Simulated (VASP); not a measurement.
# TaRu (Cmmm) in VASP: single point with r2SCAN

Aim: the single point of TaRu with r2SCAN.

All numbers are computed with VASP 6.6.1; they aren't measurements. Logs are shortened: lines on timing, memory, paths and dates and some standing lists are left out, and cuts for length are marked.

## 1. The cell of the first run

Symmetry: Cmmm, No. 65, orthorhombic system. Conventional cell: a = 4.473 Å, b = 4.541 Å, c = 3.187 Å, α = 90.00°, β = 90.00°, γ = 90.00°. Ta (site symmetry mmm) has 8 Ru at 2.75 to 2.77 Å and 6 Ta at 3.19 Å within 3.6 Å. Ru (site symmetry mmm) has 8 Ta at 2.75 to 2.77 Å and 6 Ru at 3.19 Å within 3.6 Å.

## 2. Single point, r2SCAN (strain +0.0150 x Voigt [0, 0, 0, 0, 0, 1])

The input, POSCAR:

```
TaRu
1.0
    3.1870000000      0.0239025000      0.0000000000
    0.0239025000      3.1870000000      0.0000000000
    0.0000000000      0.0000000000      3.1870000000
Ta Ru
1 1
Direct
    0.5000000000      0.5000000000      0.5000000000
    0.0000000000      0.0000000000      0.0000000000
```

The input, INCAR.step1:

```
PREC = Accurate
ENCUT = 520
ISMEAR = 0
SIGMA = 0.15
LREAL = False
LASPH = True
NELM = 80
NBANDS = 20
GGA = PE
ALGO = Normal
EDIFF = 1E-4
LWAVE = True
LCHARG = False
```

The input, INCAR.step2:

```
PREC = Accurate
ENCUT = 520
EDIFF = 1E-6
ISMEAR = 0
SIGMA = 0.15
LREAL = False
LASPH = True
NELM = 80
ALGO = Normal
ISIF = 2
LWAVE = False
LCHARG = True
METAGGA = R2SCAN
LMIXTAU = True
LELF = True
LVHAR = True
NBANDS = 20
ISTART = 1
```

The input, KPOINTS:

```
Automatic mesh
0
Gamma
  16 16 16
```

Potentials or basis: VASP PAW PBE potentials, release 64 (Ta_pv, Ru_pv).

Run with:

```
$ cat potpaw_PBE.64/Ta_pv/POTCAR potpaw_PBE.64/Ru_pv/POTCAR > POTCAR
$ cp INCAR.step1 INCAR
$ mpirun -np 1 vasp_std > vasp.out
$ cp INCAR.step2 INCAR
$ mpirun -np 1 vasp_std > vasp.out
```

OUTCAR:

```text
PREC = Accurate
   ENCUT = 520
   EDIFF = 1E-6
   ISMEAR = 0
   LREAL = False
   LASPH = True
   NELM = 80
   ISIF = 2
   METAGGA = R2SCAN
   ISTART = 1

 ion  position               nearest neighbor table
   1  0.500  0.500  0.500-   2 2.75   2 2.75   2 2.75   2 2.75   2 2.77   2 2.77   2 2.77   2 2.77

   2  0.000  0.000  0.000-   1 2.75   1 2.75   1 2.75   1 2.75   1 2.77   1 2.77   1 2.77   1 2.77

  LATTYP: Found a base centered orthorhombic cell.
 ALAT       =     4.4732953836
 B/A-ratio  =     1.0151133501
 C/A-ratio  =     0.7124501574

  Lattice vectors:

 A1 = (  -0.0239025000,  -3.1870000000,   0.0000000000)
 A2 = (   3.1870000000,   0.0239025000,   0.0000000000)
 A3 = (   0.0000000000,   0.0000000000,   3.1870000000)

Analysis of symmetry for initial positions (statically):
=====================================================================
 Subroutine PRICEL returns:
 Original cell was already a primitive cell.

 Routine SETGRP: Setting up the symmetry group for a
 base centered orthorhombic supercell.

 Subroutine GETGRP returns: Found  8 space group operations
 (whereof  8 operations were pure point group operations)
 out of a pool of  8 trial point group operations.

The static configuration has the point symmetry D_2h.

Analysis of symmetry for dynamics (positions and initial velocities):
=====================================================================
 Subroutine PRICEL returns:
 Original cell was already a primitive cell.

 Routine SETGRP: Setting up the symmetry group for a
 base centered orthorhombic supercell.

 Subroutine GETGRP returns: Found  8 space group operations
 (whereof  8 operations were pure point group operations)
 out of a pool of  8 trial point group operations.

The dynamic configuration has the point symmetry D_2h.

 Subroutine INISYM returns: Found  8 space group operations
 (whereof  8 operations are pure point group operations),
 and found     1 'primitive' translations

----------------------------------------------------------------------------------------

                                     Primitive cell

  volume of cell :      32.3684

  direct lattice vectors                    reciprocal lattice vectors
     3.187000000  0.023902500  0.000000000     0.313792361 -0.002353443  0.000000000
     0.023902500  3.187000000  0.000000000    -0.002353443  0.313792361  0.000000000
[... 76 lines left out ...]
   PREC   = accura    normal or accurate (medium, high low for compatibility)
   ISTART =      1    job   : 0-new  1-cont  2-samecut
   ICHARG =      0    charge: 1-file 2-atom 10-const
   ISPIN  =      1    spin polarized calculation?
   LNONCOLLINEAR =      F non collinear calculations
   LSORBIT =      F    spin-orbit coupling
   LASPH  =      T    aspherical Exc in radial PAW
   ENCUT  =  520.0 eV  38.22 Ry    6.18 a.u.   5.93  5.93  5.93*2*pi/ulx,y,z
   NELM   =     80;   NELMIN=  2; NELMDL=  0     # of ELM steps
   EDIFF  = 0.1E-05   stopping-criterion for ELM
   LREAL  =      F    real-space projection
   EDIFFG = 0.1E-04   stopping-criterion for IOM
   NSW    =      0    number of steps for IOM
   IBRION =     -1    ionic relax: 0-MD 1-quasi-New 2-CG
   NFREE  =      0    steps in history (QN), initial steepest desc. (CG)
   ISIF   =      2    stress and relaxation
   ISYM   =      2    0-nonsym 1-usesym 2-fastsym
   POTIM  = 0.5000    time-step for ionic-motion
   TEBEG  =    0.0;   TEEND  =   0.0 temperature during run
   PSTRESS=    0.0 pullay stress
   NELECT =      25.0000    total number of electrons
   NUPDOWN=      -1.0000    fix difference up-down
   EMIN   =  10.00;   EMAX   =-10.00  energy-range for DOS
   EFERMI =   0.00;   METHOD = LEGACY
   ISMEAR =     0;   SIGMA  =   0.15  broadening in eV -4-tet -1-fermi 0-gaus
   EFERMI_NEDOS =   21; number of points for ismear=-14 and -15
   IALGO  =     38    algorithm
   IMIX   =      4    mixing-type and parameters
     AMIX     =   0.40;   BMIX     =  1.00
     AMIX_MAG =   1.60;   BMIX_MAG =  1.00
  volume/ion in A,a.u.               =      16.18       109.22
  Fermi-wavevector in a.u.,A,eV,Ry     =   1.502038  2.838440 30.696350  2.256118
  Thomas-Fermi vector in A             =   2.613331
   LORBIT       =      0    0 simple, 1 ext, 2 COOP (PROOUT), +10 PAW based schemes
   METAGGA = R2SCAN    functional components
   LHFCALC =     F    Hartree Fock is set to
   AEXX    =    0.0000 exact exchange contribution
   IVDW    =     0    specifies the selected vdW correction
   LEPSILON=     F    determine dielectric tensor
   LRPA    =     F    only Hartree local field effects (RPA)
 non-spin polarized calculation
 Gauss-broadening in eV      SIGMA  =   0.15
  energy-cutoff  :      520.00
  volume of cell :       32.37
 maximum number of plane-waves:       904
   NGX = 11   NGY = 11   NGZ = 11

 number of electron      24.9999993 magnetization

 Free energy of the ion-electron system (eV)
  ---------------------------------------------------
  ext. energy  EPLUGINS =         0.00000000
  ---------------------------------------------------
  free energy    TOTEN  =       -74.62455046 eV

  energy without entropy =      -74.58836354  energy(sigma->0) =      -74.60645700

 E-fermi :   9.2892     XC(G=0): -14.3369

 val. band max:        9.2885653420   @ k =  -0.3125   0.3125   0.0625
 cond. band min:       9.2907120492   @ k =  -0.3125   0.0625   0.4375
 fundamental gap:      0.0021467072
 Fermi energy:         9.2892164553

 k-point     1 :       0.0000    0.0000    0.0000
  band No.  band energies     occupation
      1     -35.3767      2.00000
      2     -35.3640      2.00000
      3     -35.3514      2.00000
      4     -27.1246      2.00000
      5     -27.1205      2.00000
      6     -27.1171      2.00000
[... 541 lines left out ...]
     19      17.6717      0.00000
     20      17.7903      0.00000

 [... further k-points ...]
[... 5 lines left out ...]
  --------------------------------------------------------------------------------------
  -------------------------------------------------------------------------------------
  Total       -1.3301789     -1.3301789     -1.3305040     -0.2312814      0.0000000      0.0000000
  in kB      -65.8413741    -65.8413741    -65.8574645    -11.4479955      0.0000000      0.0000000
  external PRESSURE =     -65.8467375 kB  Pullay stress =       0.0000000 kB

 VOLUME and BASIS-vectors are now :
 -----------------------------------------------------------------------------
  energy-cutoff  :      520.00
  volume of cell :       32.37
      direct lattice vectors                 reciprocal lattice vectors
     3.187000000  0.023902500  0.000000000     0.313792361 -0.002353443  0.000000000
     0.023902500  3.187000000  0.000000000    -0.002353443  0.313792361  0.000000000
     0.000000000  0.000000000  3.187000000     0.000000000  0.000000000  0.313774710

 POSITION                                       TOTAL-FORCE (eV/Angst)
 -----------------------------------------------------------------------------------
      1.60545      1.60545      1.59350         0.000000      0.000000      0.000000
      0.00000      0.00000      0.00000        -0.000000     -0.000000      0.000000
 -----------------------------------------------------------------------------------
    total drift:                                0.000000      0.000000     -0.000000

  FREE ENERGIE OF THE ION-ELECTRON SYSTEM (eV)
  ---------------------------------------------------
  free  energy   TOTEN  =       -74.6245504596 eV

  energy  without entropy=      -74.5883635384  energy(sigma->0) =      -74.60645700
```

It took 12 min on 1 thread of Intel Xeon Platinum 8488C (Sapphire Rapids), shared host; peak memory 0.5 GiB.

Results:

```
Free energy            : -74.6246 eV
Pressure               : -6.6 GPa
Band gap on the k mesh : zero (an odd number of electrons rules out a gap without spin polarisation)
```

Caveat: the cell differs from its parent crystal (strain +0.0150 x Voigt [0, 0, 0, 0, 0, 1]); the cell stands under tension; the PAW data sets were made with another functional, which shifts forces and pressure a little; spin-orbit coupling is left out, which moves the levels of the heavy elements.
